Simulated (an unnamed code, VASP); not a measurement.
# Cross-check of Cs2AgBiBr6 between VASP and the unnamed code, part 2 of 2

Wanted: the spread between two codes on one cell, functional and k mesh. The cell is taken from a series of runs on this material, whose earlier steps may have relaxed, scaled, displaced or heated it; both programs get it as it stands.

VASP 6.6.1 and the unnamed code.

So far: Set-up; the unnamed code: single point, HSE06.

## (3) VASP: single point, HSE06

Level of this step: HSE06; plane waves and PAW (Cs_sv, Ag, Bi_d, Br) (VASP).

The same cell, functional and mesh now go to VASP, with its own data sets.

Lines of VASP's logs that name or quote its potential files are left out.

The run reads the wave functions of an earlier VASP run, which isn't shown here.

File INCAR:

```
SYSTEM = Cs2AgBiBr6
PREC = Accurate
ENCUT = 400
EDIFF = 1E-06
NELM = 100
ISMEAR = 0
SIGMA = 0.01
LREAL = .FALSE.
ALGO = Normal
LHFCALC = .TRUE.
AEXX = 0.25
GGA = PE
HFSCREEN = 0.208
LASPH = .TRUE.
NBANDS = 53
PRECFOCK = Fast
LORBIT = 11
LWAVE = .FALSE.
LCHARG = .FALSE.
ISIF = 2
```

File POSCAR:

```
Cs2AgBiBr6
1.0
    0.0000000000      5.7441480000      5.7441480000
    5.7441480000      0.0000000000      5.7441480000
    5.7441480000      5.7441480000      0.0000000000
Cs Ag Bi Br
2 1 1 6
Direct
    0.7500000000      0.7500000000      0.7500000000
    0.2500000000      0.2500000000      0.2500000000
    0.5000000000      0.5000000000      0.5000000000
    0.0000000000      0.0000000000      0.0000000000
    0.7487506377      0.2512493623      0.2512493623
    0.2512493623      0.2512493623      0.7487506377
    0.2512493623      0.7487506377      0.7487506377
    0.2512493623      0.7487506377      0.2512493623
    0.7487506377      0.2512493623      0.7487506377
    0.7487506377      0.7487506377      0.2512493623
```

File KPOINTS:

```
Automatic mesh
0
Gamma
2 2 2
0 0 0
```

PAW data sets: Cs_sv, Ag, Bi_d and Br (PBE family, release 64).

The run is started by

```console
$ export OMP_NUM_THREADS=3
$ mpirun -np 1 vasp_std
```

Numbers of over 12 decimals in the logs are rounded to 6 here.

The log of the run:

```text
[banner, memory and clock lines left out]
running    1 mpi-ranks, on    1 nodes
 distrk:  each k-point on    1 cores,    1 groups
 distr:  one band on    1 cores,    1 groups
 Offloading initialized ...    1 GPUs detected
 POSCAR found type information on POSCAR CsAgBiBr
 POSCAR found :  4 types and      10 ions
 LDA part: xc-table for (Slater+PW92), standard interpolation
 found WAVECAR, reading the header
 POSCAR, INCAR and KPOINTS ok, starting setup
 FFT: planning ... GRIDC
 FFT: planning ... GRID_SOFT
 FFT: planning ... GRID
 reading WAVECAR
 the WAVECAR file was read successfully
 initial charge from wavefunction
 entering main loop
       N       E                     dE             d eps       ncg     rms          rms(c)
DAV:   1    -0.352818266543E+02   -0.35282E+02   -0.16943E+00   363   0.769E+00    0.221E+00
DAV:   2    -0.352898593239E+02   -0.80327E-02   -0.22748E-01   338   0.238E+00    0.140E+00
DAV:   3    -0.352864799775E+02    0.33793E-02   -0.23704E-02   378   0.799E-01    0.906E-01
DAV:   4    -0.352861187096E+02    0.36127E-03   -0.30615E-03   348   0.227E-01    0.534E-01
DAV:   5    -0.352858204664E+02    0.29824E-03   -0.40726E-04   396   0.121E-01    0.312E-01
DAV:   6    -0.352857416793E+02    0.78787E-04   -0.17522E-04   356   0.630E-02    0.184E-01
DAV:   7    -0.352857277404E+02    0.13939E-04   -0.35101E-05   367   0.272E-02    0.109E-01
DAV:   8    -0.352857249339E+02    0.28065E-05   -0.54333E-06   356   0.121E-02    0.645E-02
DAV:   9    -0.352857255879E+02   -0.65398E-06   -0.19746E-06   231   0.789E-03
   1 F= -.35285726E+02 E0= -.35285726E+02  d E =-.360009E-64
```

Parts of OUTCAR (step 3):

```text
ion  position               nearest neighbor table
   1  0.750  0.750  0.750-
   2  0.250  0.250  0.250-
   3  0.500  0.500  0.500-   5 2.86   6 2.86   7 2.86   8 2.86   9 2.86  10 2.86
   4  0.000  0.000  0.000-   5 2.89   6 2.89   7 2.89   8 2.89   9 2.89  10 2.89
   5  0.749  0.251  0.251-   3 2.86   4 2.89
   6  0.251  0.251  0.749-   3 2.86   4 2.89
   7  0.251  0.749  0.749-   3 2.86   4 2.89
   8  0.251  0.749  0.251-   3 2.86   4 2.89
   9  0.749  0.251  0.749-   3 2.86   4 2.89
  10  0.749  0.749  0.251-   3 2.86   4 2.89

  LATTYP: Found a face centered cubic cell.
 ALAT       =    11.4882960000

 Subroutine GETGRP returns: Found 48 space group operations
 (whereof 48 operations were pure point group operations)

The static configuration has the point symmetry O_h .

 Found      3 irreducible k-points:

   k-points           NKPTS =      3   k-points in BZ     NKDIM =      8   number of bands    NBANDS=     53

   dimension x,y,z NGX =    54 NGY =   54 NGZ =   54
   dimension x,y,z NGXF=   108 NGYF=  108 NGZF=  108

   ENCUT  =  400.0 eV  29.40 Ry    5.42 a.u.  13.25 13.25 13.25*2*pi/ulx,y,z

   NELECT =      86.0000    total number of electrons

 k-points in reciprocal lattice and weights: Automatic mesh
   0.00000000  0.00000000  0.00000000       0.125
   0.50000000  0.00000000  0.00000000       0.500
   0.50000000  0.50000000  0.00000000       0.375

  exchange ACFDT corr.  =         0.00000000  see jH, gK, PRB 81, 115126

 average (electrostatic) potential at core
       1 -44.7839       2 -44.7839       3 -70.1363       4-104.7727       5 -60.3449
       6 -60.3449       7 -60.3449       8 -60.3449       9 -60.3449      10 -60.3449

 E-fermi :   0.2084

 k-point     1 :       0.0000    0.0000    0.0000
  band No.  band energies     occupation
    ...
     39      -1.0718      2.00000
     40      -1.0718      2.00000
     41      -1.0718      2.00000
     42      -0.6406      2.00000
     43      -0.6406      2.00000
     44       3.2719      0.00000
     45       3.2719      0.00000
     46       3.2719      0.00000
     47       4.7777      0.00000
     48       5.8662      0.00000
    ...

 k-point     2 :       0.5000    0.0000    0.0000
  band No.  band energies     occupation
    ...
     39      -1.3425      2.00000
     40      -1.3425      2.00000
     41      -1.1614      2.00000
     42      -1.1614      2.00000
     43      -1.1212      2.00000
     44       2.3041      0.00000
     45       4.4920      0.00000
     46       4.4920      0.00000
     47       6.1375      0.00000
     48       6.3137      0.00000
    ...

 k-point     3 :       0.5000    0.5000    0.0000
  band No.  band energies     occupation
    ...
     39      -1.5091      2.00000
     40      -1.5091      2.00000
     41      -1.0857      2.00000
     42      -0.6461      2.00000
     43       0.0891      2.00000
     44       3.7123      0.00000
     45       3.7123      0.00000
     46       4.0431      0.00000
     47       5.6409      0.00000
     48       6.4439      0.00000
    ...

  Total       -1.1430292     -1.1430292     -1.1430292      0.0000000      0.0000000     -0.0000000
  in kB       -4.8312672     -4.8312672     -4.8312672      0.0000000      0.0000000     -0.0000000
  external PRESSURE =      -4.8312672 kB  Pullay stress =       0.0000000 kB

  energy-cutoff  :      400.00
  volume of cell :      379.06
      direct lattice vectors                 reciprocal lattice vectors
     0.000000000  5.744148000  5.744148000    -0.087045111  0.087045111  0.087045111
     5.744148000  0.000000000  5.744148000     0.087045111 -0.087045111  0.087045111
     5.744148000  5.744148000  0.000000000     0.087045111  0.087045111 -0.087045111

 POSITION                                       TOTAL-FORCE (eV/Angst)
 -----------------------------------------------------------------------------------
      8.61622      8.61622      8.61622         0.000000     -0.000000     -0.000000
      2.87207      2.87207      2.87207        -0.000000     -0.000000     -0.000000
      5.74415      5.74415      5.74415         0.000000     -0.000000     -0.000000
      0.00000      0.00000      0.00000         0.000000     -0.000000     -0.000000
      2.88643      5.74415      5.74415        -0.238561     -0.000000     -0.000000
      5.74415      5.74415      2.88643         0.000000     -0.000000     -0.238561
      8.60187      5.74415      5.74415         0.238561     -0.000000     -0.000000
      5.74415      2.88643      5.74415         0.000000     -0.238561     -0.000000
      5.74415      8.60187      5.74415         0.000000      0.238561     -0.000000
      5.74415      5.74415      8.60187         0.000000     -0.000000      0.238561
 -----------------------------------------------------------------------------------
    total drift:                                0.000013     -0.000013      0.000006

  FREE ENERGIE OF THE ION-ELECTRON SYSTEM (eV)
  ---------------------------------------------------
  free  energy   TOTEN  =       -35.2857255879 eV

  energy  without entropy=      -35.2857255879  energy(sigma->0) =      -35.28572559

 total charge
# of ion       s       p       d       tot
------------------------------------------
    1        2.143   4.743   0.011   6.897
    2        2.143   4.743   0.011   6.897
    3        0.188   0.139   9.410   9.737
    4        1.710   0.832   9.977  12.520
    5        1.604   3.282   0.009   4.895
    6        1.604   3.282   0.009   4.895
    7        1.604   3.282   0.009   4.895
    8        1.604   3.282   0.009   4.895
    9        1.604   3.282   0.009   4.895
   10        1.604   3.282   0.009   4.895
--------------------------------------------------
tot         15.807  30.152  19.461  65.420
```

The run ends at a pressure of -0.48 GPa, with forces up to 0.24 eV/Å.

## (4) Side by side

Known differences besides the potentials themselves: exact exchange at q = 0 is treated differently, which shows on coarse meshes; VASP keeps PBE cores, the unnamed code makes them for the functional; fixed occupations in the unnamed code, narrow Gaussian smearing in VASP; the data sets hold 94 valence electrons in the unnamed code (on its PAW soft_1 files) and 86 in VASP; the cutoff is 420 eV in the unnamed code and 400 eV in VASP; VASP takes a coarser grid for exact exchange (PRECFOCK = Fast). Total energies have different zeros and are not compared.

The two programs side by side:

```
              quantity  unnamed  VASP  difference
gap on the k mesh (eV)   2.212  2.215      -0.003
```

A gap on the mesh is an upper bound, since the band edges may lie between its points; neither run holds spin-orbit coupling, which can move the band edges of a compound of Bi.

## (5) Outcome

| Item | Value |
| --- | --- |
| difference in gap on the k mesh (single point, HSE06) | -0.0027 eV |

The difference in gap on the k mesh is -0.0027 eV (single point, HSE06), within the 0.08 eV picked in this series as the mark of a large difference. The data sets hold unlike numbers of valence electrons (94 in the unnamed code and 86 in VASP), so part of the differences may come from the potentials. How closely two codes agree says nothing of how well the functional describes the real material.

[Lines on the potential files, build, host, timing and source positions are cut from VASP's logs without a mark.]

[Logs are printed without paths, hosts, clocks, repeated set-up lines and the standing remarks that a program may print on its own settings, such as how far it seeks lower states.]

[Hosts, paths, dates, database ids (printed as entryN), source tags and the programs' standing remarks are cut or masked in the printed files.]

[VASP runs that did not converge can be left out without a line of their own.]
